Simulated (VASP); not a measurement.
# Dynamics of CsLi2BrCl2 at finite temperature, part 3 of 3

Wanted: temperature, pressure and structure of CsLi2BrCl2 along a short trajectory. The cell is invented: it takes the structure of a Materials Project entry for CsLi2Cl3 (space group 71 there), with some of its atoms replaced by other elements, volume scaled by an estimate. It may not be a known or stable phase.

VASP 6.6.1; LDA; plane waves and PAW (Cs_sv, Br, Cl, Li); invented cell.

So far. Step 2 (Relax the host): The run ended after 18 ionic steps, 0.097 eV below its first step, once forces and stress met EDIFFG = -0.02.

### Step 3. Molecular dynamics (continued)

OUTCAR, selected parts (step 3):

```text
 Found      1 irreducible k-points:

   k-points           NKPTS =      1   k-points in BZ     NKDIM =      1   number of bands    NBANDS=     88

   dimension x,y,z NGX =    28 NGY =   54 NGZ =   54
   dimension x,y,z NGXF=    56 NGYF=  108 NGZF=  108

   ENCUT  =  230.0 eV  16.90 Ry    4.11 a.u.   8.74 17.48 17.48*2*pi/ulx,y,z

   NELECT =     128.0000    total number of electrons

 E-fermi :   1.0675

 k-point     1 :       0.0000    0.0000    0.0000
  band No.  band energies     occupation
    ...
     60       0.0091      2.00000
     61       0.0596      2.00000
     62       0.1444      2.00000
     63       0.2795      2.00000
     64       0.3617      2.00000
     65       5.0179      0.00000
     66       5.4775      0.00000
     67       6.0741      0.00000
     68       6.1452      0.00000
     69       6.4227      0.00000
    ...

  Total       -4.6256734     -3.2274517     -5.2476888      1.1663920     -0.2315608      0.4674205
  in kB      -13.0525456     -9.1070977    -14.8077244      3.2912795     -0.6534093      1.3189489
  external PRESSURE =     -12.3224559 kB  Pullay stress =       0.0000000 kB

  energy-cutoff  :      230.00
  volume of cell :      567.79
      direct lattice vectors                 reciprocal lattice vectors
    -2.217694015  2.584174155  6.192228118     0.000000000  0.193485412  0.080746379
     4.435388031 -5.168348309 12.384456236     0.112729709  0.000000000  0.040373190
     4.435388031  5.168348309-12.384456236     0.112729709  0.096742706  0.000000000

 POSITION                                       TOTAL-FORCE (eV/Angst)
 -----------------------------------------------------------------------------------
      0.04371      0.10243      6.21290         0.081771     -0.032252     -0.211683
      2.25808      2.48888      0.11235        -0.339962      0.006971     -0.441909
      6.56613      2.56750      0.05951         0.483177      0.373693      0.044508
      4.31443     -0.06663      6.20790         0.499903      0.023450      0.060956
      2.25027      7.65396     -6.12426        -0.302640      0.284144     -0.261329
      0.07219      5.21675     -0.11969        -0.021369     -0.118560     -0.190078
      4.31796      5.16086     -0.04864         0.086716     -0.006170      0.126754
      4.64412      0.06237     -0.10833        -0.450774     -0.406702      0.037346
      2.36052      0.07313      3.59405        -0.644761      0.007284     -0.266609
      4.43151      2.49788     -2.75956         0.257688      0.087197     -0.100917
      4.18393     -2.51390      9.73612         0.400033     -0.207909     -0.184005
      6.59101      0.04861      3.36667         0.197876     -0.037429      0.038026
     -0.08260      2.57152      2.72356         0.159825      0.292205      0.092728
      2.47475      5.13593     -3.52987        -0.519030     -0.069574      0.127957
      2.30426      0.19948      8.95892        -0.315876     -0.582578     -0.090261
      4.35906      2.46200      2.48223         0.287976      0.354779      0.199572
      0.12009      0.21014      9.82662        -0.076819     -0.051850      0.243083
      2.41439      2.69072      3.56200        -0.482741     -0.034842      0.379722
      6.21786      2.83708      3.69872         0.599798     -0.259868      0.261259
      4.54584     -0.12139      9.70845         0.126215      0.280073      0.296272
      0.02349      0.19349      2.51814        -0.153217     -0.102539      0.025295
      2.40038      2.51194     -3.95565        -0.039766      0.004267      0.361779
      2.17685     -2.42525      8.72091        -0.281886      0.058458     -0.303061
      4.33949     -0.03593      2.50113         0.465048      0.096965     -0.246142
 -----------------------------------------------------------------------------------
    total drift:                                0.017185     -0.040788     -0.000738

  FREE ENERGIE OF THE ION-ELECTRON SYSTEM (eV)
  ---------------------------------------------------
  free  energy   TOTEN  =       -89.3852744643 eV

  energy  without entropy=      -89.3852744643  energy(sigma->0) =      -89.38527446

[... 3 further parts left out ...]
```

The trajectory, sampled:

| time (fs) | T (K) | potential (meV/atom) |
| --- | --- | --- |
| 1.0 | 300 | 0.0 |
| 14.0 | 348 | 5.6 |
| 28.0 | 394 | 12.1 |
| 41.0 | 218 | 15.5 |
| 54.0 | 239 | 16.9 |
| 67.0 | 235 | 19.3 |
| 81.0 | 286 | 22.2 |
| 94.0 | 274 | 22.6 |
| 107.0 | 305 | 22.4 |
| 120.0 | 337 | 24.5 |
| 134.0 | 208 | 24.9 |
| 147.0 | 327 | 24.4 |
| 160.0 | 307 | 27.8 |
| 173.0 | 238 | 31.0 |
| 187.0 | 198 | 32.9 |
| 200.0 | 265 | 39.3 |

Mean square displacement at the end: Cs 0.017 Å², Br 0.028 Å², Cl 0.050 Å², Li 0.079 Å².

Positions (Å) and forces (eV/Å) at 200.0 fs:

```xyz
24
Lattice="-2.218 2.584 6.192 4.435 -5.168 12.384 4.435 5.168 -12.384" Properties=species:S:1:pos:R:3:forces:R:3 pbc="T T T"
Cs    0.044    0.102    6.213    0.082   -0.032   -0.212
Cs    2.258    2.489    0.112   -0.340    0.007   -0.442
Cs    6.566    2.568    0.060    0.483    0.374    0.045
Cs    4.314   -0.067    6.208    0.500    0.023    0.061
Br    2.250    7.654   -6.124   -0.303    0.284   -0.261
Br    0.072    5.217   -0.120   -0.021   -0.119   -0.190
Br    4.318    5.161   -0.049    0.087   -0.006    0.127
Br    4.644    0.062   -0.108   -0.451   -0.407    0.037
Cl    2.361    0.073    3.594   -0.645    0.007   -0.267
Cl    4.432    2.498   -2.760    0.258    0.087   -0.101
Cl    4.184   -2.514    9.736    0.400   -0.208   -0.184
Cl    6.591    0.049    3.367    0.198   -0.037    0.038
Cl   -0.083    2.572    2.724    0.160    0.292    0.093
Cl    2.475    5.136   -3.530   -0.519   -0.070    0.128
Cl    2.304    0.199    8.959   -0.316   -0.583   -0.090
Cl    4.359    2.462    2.482    0.288    0.355    0.200
Li    0.120    0.210    9.827   -0.077   -0.052    0.243
Li    2.414    2.691    3.562   -0.483   -0.035    0.380
Li    6.218    2.837    3.699    0.600   -0.260    0.261
Li    4.546   -0.121    9.708    0.126    0.280    0.296
Li    0.023    0.193    2.518   -0.153   -0.103    0.025
Li    2.400    2.512   -3.956   -0.040    0.004    0.362
Li    2.177   -2.425    8.721   -0.282    0.058   -0.303
Li    4.339   -0.036    2.501    0.465    0.097   -0.246
```

This step gave:

```yaml
electronic_cycles: 855
electrons: 128
mean_temperature_over_the_second_half: 270.3 K
mean_potential_energy_over_the_second_half: -3.736 eV/atom
```

Second half of the stage. Table of pair distribution g(r) by r; read off at these points:

| r (Å) | Cl-Cl | Cl-Li | Cl-Cs | Li-Li | Li-Cs | Cs-Cs |
| --- | --- | --- | --- | --- | --- | --- |
| 0.04 | 0 | 0 | 0 | 0 | 0 | 0 |
| 0.30 | 0 | 0 | 0 | 0 | 0 | 0 |
| 0.56 | 0 | 0 | 0 | 0 | 0 | 0 |
| 0.73 | 0 | 0 | 0 | 0 | 0 | 0 |
| 0.99 | 0 | 0 | 0 | 0 | 0 | 0 |
| 1.24 | 0 | 0 | 0 | 0 | 0 | 0 |
| 1.50 | 0 | 0 | 0 | 0 | 0 | 0 |
| 1.67 | 0 | 0 | 0 | 0 | 0 | 0 |
| 1.93 | 0 | 0 | 0 | 0 | 0 | 0 |
| 2.19 | 0 | 1.22 | 0 | 0 | 0 | 0 |
| 2.44 | 0 | 8.04 | 0 | 0 | 0 | 0 |
| 2.61 | 0 | 5.39 | 0 | 0 | 0 | 0 |
| 2.87 | 0 | 2.29 | 0 | 0 | 0 | 0 |
| 3.13 | 0.148 | 0 | 0.148 | 0 | 0 | 0 |
| 3.39 | 6.04 | 0 | 1.82 | 0.761 | 0 | 0 |
| 3.56 | 3.90 | 0 | 7.35 | 4.59 | 2.03 | 0 |
| 3.81 | 0.2 | 0 | 0 | 2.46 | 1.40 | 0 |
| 4.07 | 0 | 0 | 0.088 | 0.263 | 4.47 | 0 |
| 4.24 | 1.80 | 0 | 3.74 | 0.431 | 6.05 | 0.215 |
| 4.33 | 0.931 | 0 | 4.27 | 0.905 | 3.93 | 3.21 |
| 4.50 | 0.55 | 0 | 1.70 | 1.15 | 1.27 | 3.64 |
| 4.59 | 1.31 | 0.127 | 0.115 | 0.507 | 0.369 | 2.12 |
| 4.76 | 0 | 0.31 | 0 | 0.578 | 0 | 0 |
| 5.01 | 0.963 | 1.20 | 0 | 1.50 | 0 | 1.54 |
| 5.27 | 1.13 | 1.16 | 0 | 0.732 | 0 | 2.23 |
| 5.36 | 1.22 | 0.802 | 0 | 0.878 | 0.152 | 1.01 |
| 5.44 | 1.16 | 1.43 | 0 | 0.491 | 0.278 | 0 |
| 5.70 | 0 | 2.36 | 0 | 0 | 1.95 | 0 |
| 5.96 | 0 | 1.27 | 0.737 | 0 | 0.942 | 0 |

From every step, with the plain mean of all displacements taken off; figures from the saved frames alone differ a little. Mean square displacement against time:

| time (fs) | Cs (Å²) | Br (Å²) | Cl (Å²) | Li (Å²) |
| --- | --- | --- | --- | --- |
| 10 | 6.0e-4 | 9.0e-4 | 0.0016 | 0.0083 |
| 20 | 0.002 | 0.0019 | 0.006 | 0.0238 |
| 30 | 0.004 | 0.0028 | 0.0129 | 0.0302 |
| 40 | 0.0054 | 0.0054 | 0.0199 | 0.0309 |
| 50 | 0.0065 | 0.007 | 0.0222 | 0.0315 |
| 60 | 0.0083 | 0.0072 | 0.0208 | 0.0287 |
| 70 | 0.0103 | 0.0078 | 0.0234 | 0.035 |
| 80 | 0.0124 | 0.0092 | 0.0234 | 0.0373 |
| 90 | 0.0124 | 0.0094 | 0.026 | 0.028 |
| 100 | 0.0101 | 0.0087 | 0.0263 | 0.0271 |
| 110 | 0.0086 | 0.0093 | 0.0246 | 0.0379 |
| 120 | 0.007 | 0.0133 | 0.0256 | 0.051 |
| 130 | 0.0082 | 0.017 | 0.0273 | 0.0602 |
| 140 | 0.0115 | 0.0189 | 0.0269 | 0.0601 |
| 150 | 0.0136 | 0.018 | 0.0283 | 0.0576 |
| 160 | 0.017 | 0.0208 | 0.0342 | 0.06 |
| 170 | 0.0186 | 0.0233 | 0.0401 | 0.0614 |
| 180 | 0.021 | 0.0263 | 0.0435 | 0.0586 |
| 190 | 0.0229 | 0.0285 | 0.0483 | 0.0584 |

### Step 4. Results

```json
{
 "stage 1 (andersen, 300 to 300 K)": "mean temperature over the second half 270 K"
}
```

Over the second half of the last stage the temperature averages 270 K, against a target of 300 K at its end. The stage lasts 199 fs, and over its second half the mean square displacements average 0.014 Å² for Cs, 0.019 Å² for Br, 0.034 Å² for Cl and 0.055 Å² for Li. The run is short and the cell small, so averages carry sampling noise and a crystal can overheat past its melting point. Pair distances beyond half the cell's width count periodic images.

What the underlying runs cost (VASP, LDA, CsLi2BrCl2), all on 4 MPI ranks of Intel Xeon 6975P-C (Granite Rapids), shared host:

| run | atoms | k-mesh | cutoff | wall time |
| --- | --- | --- | --- | --- |
| cell relaxation | 6 | 6×6×6 | 350 eV | 12 min |
| dynamics of 200 steps | 24 | 1×1×1 | 230 eV | 5.6 min |

[Lines on the potential files, build, host, timing and source positions are cut from VASP's logs without a mark.]

[Logs are printed without paths, hosts, clocks, repeated set-up lines and the standing remarks that a program may print on its own settings, such as how far it seeks lower states.]

[Hosts, paths, dates, database ids (printed as entryN), source tags and the programs' standing remarks are cut or masked in the printed files.]

[Runs that stopped without an error message from VASP are left out.]
